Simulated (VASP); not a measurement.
# CdPbS2 (P4/mmm) in VASP: single point with PBEsol

Aim: the single point of CdPbS2 with PBEsol.

Everything below comes from runs of VASP 6.6.1. Logs are shortened: lines on timing, memory, paths and dates and some standing lists are left out, and cuts for length are marked.

### 1 The cell of the first run

It takes space group P4/mmm (No. 123, tetragonal). The conventional cell has a = 4.092 Å, b = 4.092 Å, c = 5.794 Å, α = 90.00°, β = 90.00°, γ = 90.00°. Cd (site symmetry 4/mmm) has 6 S at 2.89 to 2.90 Å within 3.8 Å. Within 3.8 Å of Pb (site symmetry 4/mmm) lie 6 S at 2.89 to 2.90 Å. S (site symmetry 4/mmm) has 4 Pb at 2.89 Å and 2 Cd at 2.90 Å within 3.8 Å. S (site symmetry 4/mmm) has 4 Cd at 2.89 Å and 2 Pb at 2.90 Å within 3.8 Å.

### 2 Single point, PBEsol

INCAR reads:

```
PREC = Accurate
ENCUT = 500
EDIFF = 1E-6
ISMEAR = -1
SIGMA = 0.05
LREAL = F
LASPH = T
NELM = 120
ALGO = Normal
ISIF = 2
LWAVE = F
LCHARG = F
GGA = PS
NBANDS = 27
GGA_COMPAT = F
```

KPOINTS reads:

```
regular mesh
0
Gamma
  4 4 2
```

POSCAR reads:

```
CdPbS2
1.0
    4.0915810000      0.0000000000      0.0000000000
    0.0000000000      4.0915810000      0.0000000000
    0.0000000000      0.0000000000      5.7944270000
Cd Pb S
1 1 2
Direct
    0.0000000000      0.0000000000      0.0000000000
    0.5000000000      0.5000000000      0.5000000000
    0.0000000000      0.0000000000      0.5000000000
    0.5000000000      0.5000000000      0.0000000000
```

Potentials or basis: VASP PAW PBE potentials, release 64 (Cd, Pb_d, S).

Run with:

```console
cat potpaw_PBE.64/Cd/POTCAR potpaw_PBE.64/Pb_d/POTCAR potpaw_PBE.64/S/POTCAR > POTCAR
mpirun -np 1 vasp_std > vasp.out
```

OUTCAR:

```text
PREC = Accurate
   ENCUT = 500
   EDIFF = 1E-6
   ISMEAR = -1
   LREAL = F
   LASPH = T
   NELM = 120
   ISIF = 2
   GGA = PS

 ion  position               nearest neighbor table
   1  0.000  0.000  0.000-   4 2.89   4 2.89   4 2.89   4 2.89   3 2.90   3 2.90
   2  0.500  0.500  0.500-   3 2.89   3 2.89   3 2.89   3 2.89   4 2.90   4 2.90
   3  0.000  0.000  0.500-   2 2.89   2 2.89   2 2.89   2 2.89   1 2.90   1 2.90
   4  0.500  0.500  0.000-   1 2.89   1 2.89   1 2.89   1 2.89   2 2.90   2 2.90

  LATTYP: Found a simple tetragonal cell.
 ALAT       =     4.0915810000
 C/A-ratio  =     1.4161828887

  Lattice vectors:

 A1 = (   4.0915810000,   0.0000000000,   0.0000000000)
 A2 = (   0.0000000000,   4.0915810000,   0.0000000000)
 A3 = (   0.0000000000,   0.0000000000,   5.7944270000)

Analysis of symmetry for initial positions (statically):
=====================================================================
 Subroutine PRICEL returns:
 Original cell was already a primitive cell.

 Routine SETGRP: Setting up the symmetry group for a
 simple tetragonal supercell.

 Subroutine GETGRP returns: Found 16 space group operations
 (whereof 16 operations were pure point group operations)
 out of a pool of 16 trial point group operations.

The static configuration has the point symmetry D_4h.

Analysis of symmetry for dynamics (positions and initial velocities):
=====================================================================
 Subroutine PRICEL returns:
 Original cell was already a primitive cell.

 Routine SETGRP: Setting up the symmetry group for a
 simple tetragonal supercell.

 Subroutine GETGRP returns: Found 16 space group operations
 (whereof 16 operations were pure point group operations)
 out of a pool of 16 trial point group operations.

The dynamic configuration has the point symmetry D_4h.

 Subroutine INISYM returns: Found 16 space group operations
 (whereof 16 operations are pure point group operations),
 and found     1 'primitive' translations

----------------------------------------------------------------------------------------

                                     Primitive cell

  volume of cell :      97.0047

  direct lattice vectors                    reciprocal lattice vectors
     4.091581000  0.000000000  0.000000000     0.244404302  0.000000000  0.000000000
     0.000000000  4.091581000  0.000000000     0.000000000  0.244404302  0.000000000
     0.000000000  0.000000000  5.794427000     0.000000000  0.000000000  0.172579618

  length of vectors
     4.091581000  4.091581000  5.794427000     0.244404302  0.244404302  0.172579618

  position of ions in fractional coordinates (direct lattice)
     0.000000000  0.000000000  0.000000000
     0.500000000  0.500000000  0.500000000
     0.000000000  0.000000000  0.500000000
     0.500000000  0.500000000  0.000000000

  ion indices of the primitive-cell ions
   primitive index   ion index
                 1           1
                 2           2
                 3           3
                 4           4

----------------------------------------------------------------------------------------

 KPOINTS: regular mesh

Automatic generation of k-mesh.
 Grid dimensions read from file:
 generate k-points for:    4    4    2

 Generating k-lattice:

  Cartesian coordinates                     Fractional coordinates (reciprocal lattice)
     0.061101076  0.000000000  0.000000000     0.250000000  0.000000000  0.000000000
     0.000000000  0.061101076  0.000000000     0.000000000  0.250000000  0.000000000
     0.000000000  0.000000000  0.086289809     0.000000000  0.000000000  0.500000000

  Length of vectors
     0.061101076  0.061101076  0.086289809

  Shift w.r.t. Gamma in fractional coordinates (k-lattice)
     0.000000000  0.000000000  0.000000000

 Subroutine IBZKPT returns following result:
 ===========================================

 Found     12 irreducible k-points:

 Following reciprocal coordinates:
            Coordinates               Weight
  0.000000  0.000000  0.000000      1.000000
  0.250000  0.000000  0.000000      4.000000
  0.500000  0.000000  0.000000      2.000000
  0.250000  0.250000  0.000000      4.000000
  0.500000  0.250000  0.000000      4.000000
  0.500000  0.500000  0.000000      1.000000
  0.000000  0.000000  0.500000      1.000000
  0.250000  0.000000  0.500000      4.000000
  0.500000  0.000000  0.500000      2.000000
  0.250000  0.250000  0.500000      4.000000
  0.500000  0.250000  0.500000      4.000000
  0.500000  0.500000  0.500000      1.000000
   k-points           NKPTS =     12   k-points in BZ     NKDIM =     12   number of bands    NBANDS=     27
   number of dos      NEDOS =    301   number of ions     NIONS =      4
   total plane-waves  NPLWV =  37800
   dimension x,y,z NGX =    30 NGY =   30 NGZ =   42
   dimension x,y,z NGXF=    60 NGYF=   60 NGZF=   84
   ions per type =               1   1   2
   NGX,Y,Z   is equivalent  to a cutoff of  12.19, 12.19, 12.05 a.u.
   NGXF,Y,Z  is equivalent  to a cutoff of  24.38, 24.38, 24.10 a.u.
 SYSTEM =  unknown system
   PREC   = accura    normal or accurate (medium, high low for compatibility)
   ISTART =      0    job   : 0-new  1-cont  2-samecut
   ICHARG =      2    charge: 1-file 2-atom 10-const
   ISPIN  =      1    spin polarized calculation?
   LNONCOLLINEAR =      F non collinear calculations
   LSORBIT =      F    spin-orbit coupling
   LASPH  =      T    aspherical Exc in radial PAW
   ENCUT  =  500.0 eV  36.75 Ry    6.06 a.u.   7.46  7.46 10.56*2*pi/ulx,y,z
   NELM   =    120;   NELMIN=  2; NELMDL= -5     # of ELM steps
   EDIFF  = 0.1E-05   stopping-criterion for ELM
   LREAL  =      F    real-space projection
   EDIFFG = 0.1E-04   stopping-criterion for IOM
   NSW    =      0    number of steps for IOM
   IBRION =     -1    ionic relax: 0-MD 1-quasi-New 2-CG
   NFREE  =      0    steps in history (QN), initial steepest desc. (CG)
   ISIF   =      2    stress and relaxation
   ISYM   =      2    0-nonsym 1-usesym 2-fastsym
   POTIM  = 0.5000    time-step for ionic-motion
   TEBEG  =    0.0;   TEEND  =   0.0 temperature during run
   PSTRESS=    0.0 pullay stress
   NELECT =      38.0000    total number of electrons
   NUPDOWN=      -1.0000    fix difference up-down
   EMIN   =  10.00;   EMAX   =-10.00  energy-range for DOS
   EFERMI =   0.00;   METHOD = LEGACY
   ISMEAR =    -1;   SIGMA  =   0.05  broadening in eV -4-tet -1-fermi 0-gaus
   EFERMI_NEDOS =   21; number of points for ismear=-14 and -15
   IALGO  =     38    algorithm
   IMIX   =      4    mixing-type and parameters
     AMIX     =   0.40;   BMIX     =  1.00
     AMIX_MAG =   1.60;   BMIX_MAG =  1.00
  volume/ion in A,a.u.               =      24.25       163.66
  Fermi-wavevector in a.u.,A,eV,Ry     =   1.197857  2.263622 19.522485  1.434862
  Thomas-Fermi vector in A             =   2.333761
   LORBIT       =      0    0 simple, 1 ext, 2 COOP (PROOUT), +10 PAW based schemes
   GGA     = PS    functional components
   LHFCALC =     F    Hartree Fock is set to
   AEXX    =    0.0000 exact exchange contribution
   IVDW    =     0    specifies the selected vdW correction
   LEPSILON=     F    determine dielectric tensor
   LRPA    =     F    only Hartree local field effects (RPA)
 non-spin polarized calculation
  energy-cutoff  :      500.00
  volume of cell :       97.00
 maximum number of plane-waves:      2486
 NGX is ok and might be reduce to    30
   NGX = 15   NGY = 15   NGZ = 21

 number of electron      37.9999981 magnetization

 Free energy of the ion-electron system (eV)
  ---------------------------------------------------
  ext. energy  EPLUGINS =         0.00000000
  ---------------------------------------------------
  free energy    TOTEN  =       -15.58616337 eV

  energy without entropy =      -15.58612546  energy(sigma->0) =      -15.58614441

 E-fermi :   4.4847     XC(G=0): -10.0101

 val. band max:        4.0387786898   @ k =   0.2500   0.2500   0.5000
 cond. band min:       4.8895552514   @ k =   0.5000   0.0000   0.5000
 fundamental gap:      0.8507765616
 Fermi energy:         4.4847189901

 k-point     1 :       0.0000    0.0000    0.0000
  band No.  band energies     occupation
      1     -12.4716      2.00000
      2     -12.3690      2.00000
      3     -12.3247      2.00000
      4     -12.3247      2.00000
      5     -12.3223      2.00000
      6      -9.1566      2.00000
[... 19 lines left out ...]
     26      11.7397      0.00000
     27      11.8583      0.00000

 k-point     2 :       0.2500    0.0000    0.0000
  band No.  band energies     occupation
      1     -12.4442      2.00000
      2     -12.3432      2.00000
      3     -12.3431      2.00000
      4     -12.3357      2.00000
      5     -12.3235      2.00000
      6      -8.8218      2.00000
[... 19 lines left out ...]
     26      11.1471      0.00000
     27      11.7863      0.00000

 k-point     3 :       0.5000    0.0000    0.0000
  band No.  band energies     occupation
      1     -12.4222      2.00000
      2     -12.3636      2.00000
      3     -12.3466      2.00000
      4     -12.3223      2.00000
      5     -12.3129      2.00000
      6      -8.2010      2.00000
[... 19 lines left out ...]
     26       9.9098      0.00000
     27      13.3160      0.00000

 k-point     4 :       0.2500    0.2500    0.0000
  band No.  band energies     occupation
      1     -12.4267      2.00000
      2     -12.3845      2.00000
      3     -12.3345      2.00000
      4     -12.3335      2.00000
      5     -12.3208      2.00000
      6      -8.4978      2.00000
[... 19 lines left out ...]
     26      10.9198      0.00000
     27      11.1699      0.00000
[... 156 lines left out ...]
      4     -12.3344      2.00000
      5     -12.3207      2.00000
      6      -8.1876      2.00000
[... 19 lines left out ...]
     26      10.0085      0.00000
     27      13.0178      0.00000

 k-point    11 :       0.5000    0.2500    0.5000
  band No.  band energies     occupation
      1     -12.4342      2.00000
      2     -12.3740      2.00000
      3     -12.3458      2.00000
      4     -12.3333      2.00000
      5     -12.2924      2.00000
      6      -7.8094      2.00000
[... 19 lines left out ...]
     26      10.4431      0.00000
     27      13.2141      0.00000

 k-point    12 :       0.5000    0.5000    0.5000
  band No.  band energies     occupation
      1     -12.5000      2.00000
      2     -12.3583      2.00000
      3     -12.3434      2.00000
      4     -12.3434      2.00000
      5     -12.2692      2.00000
      6      -7.7490      2.00000
[... 19 lines left out ...]
     26      10.1368      0.00000
     27      13.4171      0.00000

------------------------ aborting loop because EDIFF is reached ----------------------------------------

  FORCE on cell =-STRESS in cart. coord.  units (eV):
  Direction    XX          YY          ZZ          XY          YZ          ZX
  --------------------------------------------------------------------------------------
  -------------------------------------------------------------------------------------
  Total       -2.3593439     -2.3593439     -0.7522288      0.0000000     -0.0000000      0.0000000
  in kB      -38.9680820    -38.9680820    -12.4241801      0.0000000     -0.0000000      0.0000000
  external PRESSURE =     -30.1201147 kB  Pullay stress =       0.0000000 kB

 VOLUME and BASIS-vectors are now :
 -----------------------------------------------------------------------------
  energy-cutoff  :      500.00
  volume of cell :       97.00
      direct lattice vectors                 reciprocal lattice vectors
     4.091581000  0.000000000  0.000000000     0.244404302  0.000000000  0.000000000
     0.000000000  4.091581000  0.000000000     0.000000000  0.244404302  0.000000000
     0.000000000  0.000000000  5.794427000     0.000000000  0.000000000  0.172579618

 POSITION                                       TOTAL-FORCE (eV/Angst)
 -----------------------------------------------------------------------------------
      0.00000      0.00000      0.00000         0.000000      0.000000      0.000000
      2.04579      2.04579      2.89721         0.000000      0.000000      0.000000
      0.00000      0.00000      2.89721         0.000000      0.000000      0.000000
      2.04579      2.04579      0.00000         0.000000      0.000000      0.000000
 -----------------------------------------------------------------------------------
    total drift:                                0.000000      0.000000      0.000000

  FREE ENERGIE OF THE ION-ELECTRON SYSTEM (eV)
  ---------------------------------------------------
  free  energy   TOTEN  =       -15.5861633668 eV

  energy  without entropy=      -15.5861254591  energy(sigma->0) =      -15.58614441
```

Wall time 16 s (1 thread of Intel Xeon 8481C, shared host); peak memory 0.2 GiB.

What came out:

| Quantity | Value |
| --- | --- |
| Free energy | -15.5862 eV |
| Pressure | -3.0 GPa |
| Band gap on the k mesh | zero (bands 19 and 20 overlap by 1.48 eV) |

Stress tensor (GPa, compression positive):
```
-3.90  0.00  0.00
 0.00 -3.90  0.00
 0.00  0.00 -1.24
```

Caveat: the k points lie up to 0.54 Å⁻¹ apart, too coarse for converged energies and pressures of a metal; the PAW data sets were made with another functional, which shifts forces and pressure a little; spin-orbit coupling is left out, which moves the levels of the heavy elements.

The gap in the log of VASP goes by the Fermi energy; the results here count the filled bands.